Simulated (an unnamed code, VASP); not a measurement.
# KZnF3 in two plane-wave programs

Wanted: the spread between two codes on one cell, functional and k mesh. The cell is taken from a series of runs on this material, whose earlier steps may have relaxed, scaled, displaced or heated it; both programs get it as it stands.

Program: the unnamed code. Level of theory: plane waves, with VASP 6.6.1 beside it; PBE0. Results are calculated unless marked as measured.

## 1. Starting point

It takes space group Pm-3m (No. 221, cubic). Conventional cell: a = 4.050 Å, b = 4.050 Å, c = 4.050 Å, α = 90.00°, β = 90.00°, γ = 90.00°. K has 12 F at 2.86 Å nearest. Zn has 6 F at 2.02 Å nearest. F has 2 Zn at 2.02 Å and 4 K at 2.86 Å nearest. Farther neighbours and most contacts between anions are not listed.

## 2. The unnamed code: single point, PBE0

The unnamed code runs on its default PAW (the set named soft_2) files.

With cell and atoms fixed, the geometry can't cause a difference; cores, projectors, grids and the points listed under the comparison can.

input.yaml reads:

```yaml
crystal:
  lattice:
    - [4.05, 0.0, 0.0]
    - [0.0, 4.05, 0.0]
    - [0.0, 0.0, 4.05]
  atoms:
    - { symbol: K, position: [0.0, 0.0, 0.0] }
    - { symbol: Zn, position: [0.5, 0.5, 0.5] }
    - { symbol: F, position: [0.5, 0.5, 0.0] }
    - { symbol: F, position: [0.0, 0.5, 0.5] }
    - { symbol: F, position: [0.5, 0.0, 0.5] }
kpoints:
  mp_grid: { grid: [4, 4, 4] }
  band_path:
    path: [[0.0, 0.0, 0.0], [0.0, 0.5, 0.0], [0.5, 0.5, 0.0], [0.5, 0.5, 0.5]]
    npoints: 1
hamiltonian:
  xc: pbe0
scf:
  occupations: { method: gaussian, width: 0.02 }
  n_extra_bands: 6
output:
  eigenvalues: true
  populations: true
```

The run is started by

```console
$ dft run input.yaml --threads 8 --pin off --max-ram 16384MiB --backend cpu --events-out ev --progress --plain --runs-dir out
```

Numbers of over 12 decimals in the logs are rounded to 6 here.

Output:

```text
scf.n_extra_bands = 6 over 21 filled bands (N_el = 42.0): the run solves 27 bands
Engine: dft, x86_64-unknown-linux-gnu
Pseudopotentials: kind: paw
Pseudopotential: K, paw, valence charge 9, recommended cutoff 420 eV (normal), K.paw
Pseudopotential: Zn, paw, valence charge 12, recommended cutoff 420 eV (normal), Zn.paw
Pseudopotential: F, paw, valence charge 7, recommended cutoff 420 eV (normal), F.paw
Functional definition: PBE0
  parameter a = 0.25
  parameter kappa = 0.804
  parameter beta = 0.066725
  exchange = (1 - a)*pbe_x(kappa = kappa, mu = beta*pi^2/3) + a*exact_x
  correlation = pbe_c(beta = beta)
Crystal: 5 atoms, lattice volume = 66.430 Å³
Basis set: ecut = 420 eV, 1309 PW (Γ)
Bands: 27, of which v1, the nominal top of the filled ones, is band 21 counted from 1 (20 counted from 0)
Symmetry: 48 space group operations
Space group: Pm-3m (ITA 221), of the structure as read, at distance tolerance 4.1e-5 Å
k-points: 10 of 64
Non-local potential: K, projectors of the file, l = 0: 3, l = 1: 2, l = 2: 2
Non-local potential: Zn, projectors of the file, l = 0: 2, l = 1: 2, l = 2: 3, l = 3: 1
Non-local potential: F, projectors of the file, l = 0: 2, l = 1: 2, l = 2: 1
PAW form: soft (Blöchl's): semilocal exchange-correlation on the pseudo side does not see the compensation charge
PAW frozen core: K, regenerated for the run's functional, and the local potential with it (the file was generated under x = pbe(κ = 0.804, μ = 0.219515), c = pbe(β = 0.066725))
PAW frozen core: Zn, regenerated for the run's functional, and the local potential with it (the file was generated under x = pbe(κ = 0.804, μ = 0.219515), c = pbe(β = 0.066725))
PAW frozen core: F, regenerated for the run's functional, and the local potential with it (the file was generated under x = pbe(κ = 0.804, μ = 0.219515), c = pbe(β = 0.066725))
PAW one-centre angular grid: K, 110 points (default); XC on 64 Gauss nodes
PAW one-centre angular grid: Zn, 590 points (default); XC on 64 Gauss nodes
PAW one-centre angular grid: F, 110 points (default); XC on 64 Gauss nodes
Initial density: superposition of atomic densities (neutral atoms: chi_scale 0, normalization atom), corrected by the library's trained network
Initial wavefunctions: pseudopotential atomic-orbital guess
Functional: x = pbe(κ = 0.804, μ = 0.219515), c = pbe(β = 0.066725), warm-up for x = 0.75 pbe(κ = 0.804, μ = 0.219515) + 0.25 exact, c = pbe(β = 0.066725)
SCF iter   1: F=—  HF=-7286.263294 eV  |F-HF|=—  |Δ(HF+E_count)|=         —  Δρ=1.13e-3  dr2=4.89e-4  ethr=1.77e-3  ⟨swp⟩=2.5  Hψ=1942  notcnv=0
preconditioner: auto → none  [insulator: Δε(μ)=3.879 eV  Ē_g=17.575 eV  σ=0.020 eV  W_gap=1.00  n_scr=18 (ndim 8)  ℏωp=29.5 eV  f_vac=0.047  D(μ)=0.00/eV (n_scr^D=0)]
SCF iter   2: F=-7286.263271 eV  HF=-7286.263396 eV  |F-HF|=1.25e-4  |Δ(HF+E_count)|=   1.01e-4  Δρ=7.16e-4  dr2=1.91e-4  ethr=1.16e-6  ⟨swp⟩=5.3  Hψ=882  notcnv=0  defer=2
SCF 1 stopped early in 2 iterations: F = -7286.263271 eV  dr2 = 1.91e-4
  greatest PAW one-centre occupation: 0.994 electrons in one spin orbital (limit 2), on the Zn atom at site 1 (counted from 0), in its partial waves of l = 2
Initial density: handed on by an earlier stage of this run
Initial wavefunctions: those handed on with the density
Functional: x = 0.75 pbe(κ = 0.804, μ = 0.219515) + 0.25 exact, c = pbe(β = 0.066725)
Frozen-core exchange: fock
SCF iter   1: F=—  HF=-7287.516806 eV  |F-HF|=—  |Δ(HF+E_count)|=         —  Δρ=1.43e-2  dr2=8.63e-2  ethr=4.56e-6  ⟨swp⟩=6.9  Hψ=1267  notcnv=0
preconditioner: auto → none  [insulator: Δε(μ)=7.227 eV  Ē_g=21.482 eV  σ=0.020 eV  W_gap=1.00  n_scr=18 (ndim 8)  ℏωp=29.5 eV  f_vac=0.047  D(μ)=0.00/eV (n_scr^D=0)]
SCF iter   2: F=—  HF=-7287.489634 eV  |F-HF|=—  |Δ(HF+E_count)|=   2.72e-2  Δρ=4.94e-3  dr2=6.82e-3  ethr=4.56e-6  ⟨swp⟩=4.4  Hψ=996  notcnv=0
SCF iter   3: F=—  HF=-7287.508170 eV  |F-HF|=—  |Δ(HF+E_count)|=   1.85e-2  Δρ=3.67e-3  dr2=4.62e-3  ethr=4.56e-6  ⟨swp⟩=4.0  Hψ=886  notcnv=0
SCF iter   4: F=—  HF=-7287.507196 eV  |F-HF|=—  |Δ(HF+E_count)|=   9.74e-4  Δρ=1.20e-3  dr2=4.84e-4  ethr=4.56e-6  ⟨swp⟩=3.2  Hψ=589  notcnv=0
SCF iter   5: F=—  HF=-7287.507871 eV  |F-HF|=—  |Δ(HF+E_count)|=   6.75e-4  Δρ=6.24e-4  dr2=1.53e-4  ethr=9.04e-7  ⟨swp⟩=3.9  Hψ=656  notcnv=0
iter 6 solved again at ethr=1.85e-8 eV; its pass at ethr=3.23e-7 eV (dr2=7.77e-6 eV) is discarded
SCF iter   6: F=-7287.507812 eV  HF=-7287.507820 eV  |F-HF|=8.57e-6  |Δ(HF+E_count)|=   5.07e-5  Δρ=1.35e-4  dr2=8.92e-6  ethr=1.85e-8  ⟨swp⟩=2.0  Hψ=1153  notcnv=0
SCF 2 stopped early in 6 iterations: F = -7287.507812 eV  dr2 = 8.92e-6
  greatest PAW one-centre occupation: 0.995 electrons in one spin orbital (limit 2), on the Zn atom at site 1 (counted from 0), in its partial waves of l = 2
hybrid outer 1: dexx = +2.338e-2 eV, tail = 9.88e-5 eV
Frozen-core exchange: fock
SCF iter   1: F=—  HF=-7287.507457 eV  |F-HF|=—  |Δ(HF+E_count)|=         —  Δρ=5.52e-5  dr2=1.25e-6  ethr=1.18e-6  ⟨swp⟩=4.3  Hψ=615  notcnv=0
preconditioner: auto → none  [insulator: Δε(μ)=7.097 eV  Ē_g=21.327 eV  σ=0.020 eV  W_gap=1.00  n_scr=18 (ndim 8)  ℏωp=29.5 eV  f_vac=0.060  D(μ)=0.00/eV (n_scr^D=0)]
SCF iter   2: F=—  HF=-7287.507461 eV  |F-HF|=—  |Δ(HF+E_count)|=   3.68e-6  Δρ=5.10e-5  dr2=1.12e-6  ethr=2.36e-9  ⟨swp⟩=4.5  Hψ=830  notcnv=0
iter 3 solved again at ethr=1.49e-10 eV; its pass at ethr=2.36e-9 eV (dr2=6.24e-8 eV) is discarded
SCF iter   3: F=-7287.507460 eV  HF=-7287.507460 eV  |F-HF|=3.35e-8  |Δ(HF+E_count)|=   2.66e-7  Δρ=2.06e-5  dr2=7.53e-8  ethr=1.49e-10  ⟨swp⟩=3.3  Hψ=1163  notcnv=0
SCF 3 converged in 3 iterations: F = -7287.507460 eV  dr2 = 7.53e-8
hybrid outer 2: dexx = +1.758e-6 eV, tail = 2.68e-7 eV, Δε = 3.86e-3 eV (about 2.59e-4 eV left of the loop's levels)
NSCF: frozen V_eff on 4 k-points
hybrid SCF converged: 2 outer / 9 inner (+2 warm-up), last move |dexx| = 1.76e-6 eV, tail = 2.68e-7 eV
Stability not checked: this state was not tested for a lower state beside it, because the functional holds exact exchange (a hybrid, or Hartree-Fock), whose exchange loop this test does not read (fock_operator; see scf.lower_state_search)
Free energy (F): -7287.507461 eV
Frozen-core exchange: fock
Harris-Foulkes:  -7287.507461 eV  (|F-HF|=3.35e-8)
Internal energy: -7287.507461 eV  (E = F + TS)
E sigma→0 (E₀):  -7287.507461 eV
Fermi energy:    5.576253 eV
--- Per-component energies (eV) ---
  E_band       = -258.686408
  E_kinetic    = 1012.001054
  E_local      = -4068.084206  (includes V_loc(G=0)·N_el)
  E_nonlocal   = 857.908225
  E_hartree    = 1614.006287
  E_xc         = -393.386052
  E_vxc        = -403.131867  (∫ρ·V_xc dr)
  E_exx        = -163.961475  (= α·E_x^exact, valence–valence)
  E_paw        = -3180.213367  (= ΣΔE_a)
  E_vpaw       = -557.481711  (= ΣTr[D̂ρ^β])
  E_aug_tail   = 0.005784  (compensation charges beyond the density's cutoff)
  E_ewald      = -2966.144187
  E_core_change = 0.360476  (= ΣΔE_core)
  E_smearing   = -0.000000  (= −TS)
  E_closure    = -0.000000  (closes the sum)
  Σ components = -7287.507461   (vs F -7287.507461, Δ=9.09e-13)
--- Band table (eV; the first three rows and the last of 10) ---
  k-point 0: bands = [... 17 lower, 0.0246, 0.3243, 0.3243, 0.3243, 9.1253, 13.9296, 13.9296, 14.7625, ... 2 higher]
  k-point 1: bands = [... 17 lower, 0.0648, 0.2143, 0.2936, 0.2936, 10.2571, 14.2143, 14.4182, 15.4809, ... 2 higher]
  k-point 2: bands = [... 17 lower, 0.1197, 0.2554, 0.2554, 0.2915, 12.0289, 13.5090, 14.9550, 16.5768, ... 2 higher]
  k-point 9: bands = [... 17 lower, 0.6413, 0.6413, 2.0272, 2.0272, 13.7501, 13.7501, 13.7501, 16.1132, ... 2 higher]
--- Löwdin populations: 5 sites ---
  site symbol       q [e]
     0      K      8.1741
     1     Zn     10.3904
     2      F      7.7553
     3      F      7.7553
     4      F      7.7553
  spilling = 0.004039 (of n_electrons = 42.000000)
```

Elapsed: 13 s, on 8 threads of Intel Xeon at 2.70GHz, shared host; peak memory 1.2 GiB.

In the SCF lines HF is the Harris–Foulkes energy and dr2 the Hartree energy of the density residual, in eV; the loop may stop once dr2 is under the threshold and the program's other checks hold. Hψ counts applications of the Hamiltonian.

## 3. VASP: single point, PBE0

The same cell, functional, mesh and smearing now go to VASP, with its own data sets.

Lines of VASP's logs that name or quote its potential files are left out.

The run reads the wave functions of an earlier VASP run, which isn't shown here.

INCAR reads:

```
SYSTEM = KZnF3
PREC = Accurate
ENCUT = 520
EDIFF = 1E-06
NELM = 100
ISMEAR = 0
SIGMA = 0.02
LREAL = .FALSE.
ALGO = Normal
LHFCALC = .TRUE.
AEXX = 0.25
GGA = PE
LASPH = .TRUE.
NBANDS = 27
PRECFOCK = Fast
LORBIT = 11
LWAVE = .FALSE.
LCHARG = .FALSE.
KPAR = 8
ISIF = 2
```

POSCAR reads:

```
KZnF3
1.0
    4.0500000000      0.0000000000      0.0000000000
    0.0000000000      4.0500000000      0.0000000000
    0.0000000000      0.0000000000      4.0500000000
K Zn F
1 1 3
Direct
    0.0000000000      0.0000000000      0.0000000000
    0.5000000000      0.5000000000      0.5000000000
    0.5000000000      0.5000000000      0.0000000000
    0.0000000000      0.5000000000      0.5000000000
    0.5000000000      0.0000000000      0.5000000000
```

KPOINTS reads:

```
Automatic mesh
0
Gamma
4 4 4
0 0 0
```

The projector-augmented-wave data sets are K_sv, Zn and F (PBE family, release 64).

The run is started by

```console
$ mpirun -np 8 vasp_std
```

Output:

```text
[banner, memory and clock lines left out]
running    8 mpi-ranks, on    1 nodes
 distrk:  each k-point on    1 cores,    8 groups
 distr:  one band on    1 cores,    1 groups

 POSCAR found type information on POSCAR K ZnF
 POSCAR found :  3 types and       5 ions
|                                                                             |
|           W    W    AA    RRRRR   N    N  II  N    N   GGGG   !!!           |
|           W    W   A  A   R    R  NN   N  II  NN   N  G    G  !!!           |
|           W    W  A    A  R    R  N N  N  II  N N  N  G       !!!           |
|           W WW W  AAAAAA  RRRRR   N  N N  II  N  N N  G  GGG   !            |
|           WW  WW  A    A  R   R   N   NN  II  N   NN  G    G                |
|           W    W  A    A  R    R  N    N  II  N    N   GGGG   !!!           |
|                                                                             |
|     For optimal performance we recommend to set                             |
|       NCORE = 2 up to number-of-cores-per-socket                            |
|     NCORE specifies how many cores store one orbital (NPAR=cpu/NCORE).      |
|     This setting can greatly improve the performance of VASP for DFT.       |
|     The default, NCORE=1 might be grossly inefficient on modern             |
|     multi-core architectures or massively parallel machines. Do your        |
|     Unfortunately you need to use the default for GW and RPA                |
|     calculations (for HF NCORE is supported but not extensively tested      |
|     yet).                                                                   |
|                                                                             |

 LDA part: xc-table for (Slater+PW92), standard interpolation
 found WAVECAR, reading the header
 POSCAR, INCAR and KPOINTS ok, starting setup
 FFT: planning ... GRIDC
 FFT: planning ... GRID_SOFT
 FFT: planning ... GRID
 reading WAVECAR
 the WAVECAR file was read successfully
 initial charge from wavefunction
 entering main loop
       N       E                     dE             d eps       ncg     rms          rms(c)
DAV:   1    -0.268865079725E+02   -0.26887E+02   -0.98829E-01   625   0.255E+01    0.189E+00
DAV:   2    -0.268902227896E+02   -0.37148E-02   -0.27054E-01   647   0.705E+00    0.932E-01
DAV:   3    -0.268883218663E+02    0.19009E-02   -0.22836E-02   669   0.239E+00    0.523E-01
DAV:   4    -0.268880887209E+02    0.23315E-03   -0.23900E-03   719   0.574E-01    0.307E-01
DAV:   5    -0.268878669940E+02    0.22173E-03   -0.24928E-04   708   0.137E-01    0.178E-01
DAV:   6    -0.268877937465E+02    0.73247E-04   -0.39114E-05   791   0.879E-02    0.105E-01
DAV:   7    -0.268877680917E+02    0.25655E-04   -0.13057E-05   804   0.601E-02    0.623E-02
DAV:   8    -0.268877601190E+02    0.79727E-05   -0.64783E-06   724   0.276E-02    0.376E-02
DAV:   9    -0.268877575276E+02    0.25914E-05   -0.15359E-06   516   0.126E-02    0.229E-02
DAV:  10    -0.268877566465E+02    0.88113E-06   -0.63260E-07   481   0.829E-03
   1 F= -.26887757E+02 E0= -.26887757E+02  d E =-.374749E-47
```

Parts of OUTCAR (step 3):

```text
ion  position               nearest neighbor table
   1  0.000  0.000  0.000-
   2  0.500  0.500  0.500-   3 2.02   4 2.02   5 2.02   3 2.02   5 2.02   4 2.02
   3  0.500  0.500  0.000-   2 2.02   2 2.02
   4  0.000  0.500  0.500-   2 2.02   2 2.02
   5  0.500  0.000  0.500-   2 2.02   2 2.02

  LATTYP: Found a simple cubic cell.
 ALAT       =     4.0500000000

 Subroutine GETGRP returns: Found 48 space group operations
 (whereof 48 operations were pure point group operations)

The static configuration has the point symmetry O_h .

 Found     10 irreducible k-points:

   k-points           NKPTS =     10   k-points in BZ     NKDIM =     64   number of bands    NBANDS=     27

   dimension x,y,z NGX =    30 NGY =   30 NGZ =   30
   dimension x,y,z NGXF=    60 NGYF=   60 NGZF=   60

   ENCUT  =  520.0 eV  38.22 Ry    6.18 a.u.   7.53  7.53  7.53*2*pi/ulx,y,z

   NELECT =      42.0000    total number of electrons

 k-points in reciprocal lattice and weights: Automatic mesh
   0.00000000  0.00000000  0.00000000       0.016
   0.25000000  0.00000000  0.00000000       0.094
   0.50000000  0.00000000  0.00000000       0.047
   0.25000000  0.25000000  0.00000000       0.188
   0.50000000  0.25000000  0.00000000       0.188
   0.50000000  0.50000000  0.00000000       0.047
   0.25000000  0.25000000  0.25000000       0.125
   0.50000000  0.25000000  0.25000000       0.188
   0.50000000  0.50000000  0.25000000       0.094
   0.50000000  0.50000000  0.50000000       0.016

  exchange ACFDT corr.  =         0.00000000  see jH, gK, PRB 81, 115126

 average (electrostatic) potential at core
       1 -29.9831       2 -28.9066       3 -70.5722       4 -70.5722       5 -70.5721

 E-fermi :  -2.7098

 k-point     1 :       0.0000    0.0000    0.0000
  band No.  band energies     occupation
    ...
     17      -4.9818      2.00000
     18      -4.9818      2.00000
     19      -4.6792      2.00000
     20      -4.6792      2.00000
     21      -4.6792      2.00000
     22       4.0771      0.00000
     23       8.9086      0.00000
     24       8.9086      0.00000
     25       9.7337      0.00000
     26      11.4620      0.00000
    ...

 k-point     2 :       0.2500    0.0000    0.0000
  band No.  band energies     occupation
    ...
     17      -4.9343      2.00000
     18      -4.9343      2.00000
     19      -4.7517      2.00000
     20      -4.7029      2.00000
     21      -4.7029      2.00000
     22       5.2129      0.00000
     23       9.1927      0.00000
     24       9.3989      0.00000
     25      10.4590      0.00000
     26      11.5251      0.00000
    ...

 k-point     3 :       0.5000    0.0000    0.0000
  band No.  band energies     occupation
    ...
     17      -4.8834      2.00000
     18      -4.8834      2.00000
     19      -4.7250      2.00000
     20      -4.7250      2.00000
     21      -4.6357      2.00000
     22       6.9872      0.00000
     23       8.4871      0.00000
     24       9.9386      0.00000
     25      11.5758      0.00000
     26      11.5758      0.00000
    ...

  Total        0.8673549      0.8673549      0.8673549     -0.0000000      0.0000000      0.0000000
  in kB       20.9190686     20.9190686     20.9190686     -0.0000000      0.0000000      0.0000000
  external PRESSURE =      20.9190686 kB  Pullay stress =       0.0000000 kB

  energy-cutoff  :      520.00
  volume of cell :       66.43
      direct lattice vectors                 reciprocal lattice vectors
     4.050000000  0.000000000  0.000000000     0.246913580  0.000000000  0.000000000
     0.000000000  4.050000000  0.000000000     0.000000000  0.246913580  0.000000000
     0.000000000  0.000000000  4.050000000     0.000000000  0.000000000  0.246913580

 POSITION                                       TOTAL-FORCE (eV/Angst)
 -----------------------------------------------------------------------------------
      0.00000      0.00000      0.00000         0.000000      0.000000      0.000000
      2.02500      2.02500      2.02500         0.000000      0.000000      0.000000
      2.02500      2.02500      0.00000         0.000000      0.000000      0.000000
      0.00000      2.02500      2.02500         0.000000      0.000000      0.000000
      2.02500      0.00000      2.02500         0.000000      0.000000      0.000000
 -----------------------------------------------------------------------------------
    total drift:                               -0.000001     -0.000001     -0.000001

  FREE ENERGIE OF THE ION-ELECTRON SYSTEM (eV)
  ---------------------------------------------------
  free  energy   TOTEN  =       -26.8877566465 eV

  energy  without entropy=      -26.8877566465  energy(sigma->0) =      -26.88775665

 total charge
# of ion       s       p       d       tot
------------------------------------------
    1        1.955   5.633   0.017   7.606
    2        0.306   0.359   9.978  10.643
    3        1.741   4.405   0.000   6.146
    4        1.741   4.405   0.000   6.146
    5        1.741   4.405   0.000   6.146
--------------------------------------------------
tot          7.483  19.207   9.995  36.685

[... 3 further parts left out ...]
```

The run ends at a pressure of 2.09 GPa.

## 4. Side by side

Known differences besides the potentials themselves: exact exchange at q = 0 is treated differently, which shows on coarse meshes; VASP keeps PBE cores, the unnamed code makes them for the functional; the cutoff is 420 eV in the unnamed code and 520 eV in VASP; VASP takes a coarser grid for exact exchange (PRECFOCK = Fast). Total energies have different zeros and are not compared.

Both answers:

```
              quantity  unnamed  VASP  difference
gap on the k mesh (eV)   7.098  6.989      +0.109
```

A gap on the mesh is an upper bound, since the band edges may lie between its points.

## 5. Results

```
difference in gap on the k mesh (single point, PBE0) : 0.11 eV
```

**Reading.** The difference in gap on the k mesh is 0.11 eV (single point, PBE0), beyond the 0.08 eV picked in this series as the mark of a large difference. What causes the difference of the single point, PBE0 pair stays open here. Such differences can come from data sets, numerical settings and the points named under the comparisons, not from the functional's error against experiment.

[Lines on the potential files, build, host, timing and source positions are cut from VASP's logs without a mark.]

[Logs are printed without paths, hosts, clocks, repeated set-up lines and the standing remarks that a program may print on its own settings, such as how far it seeks lower states.]

[Hosts, paths, dates, database ids (printed as entryN), source tags and the programs' standing remarks are cut or masked in the printed files.]

[VASP runs that did not converge can be left out without a line of their own.]
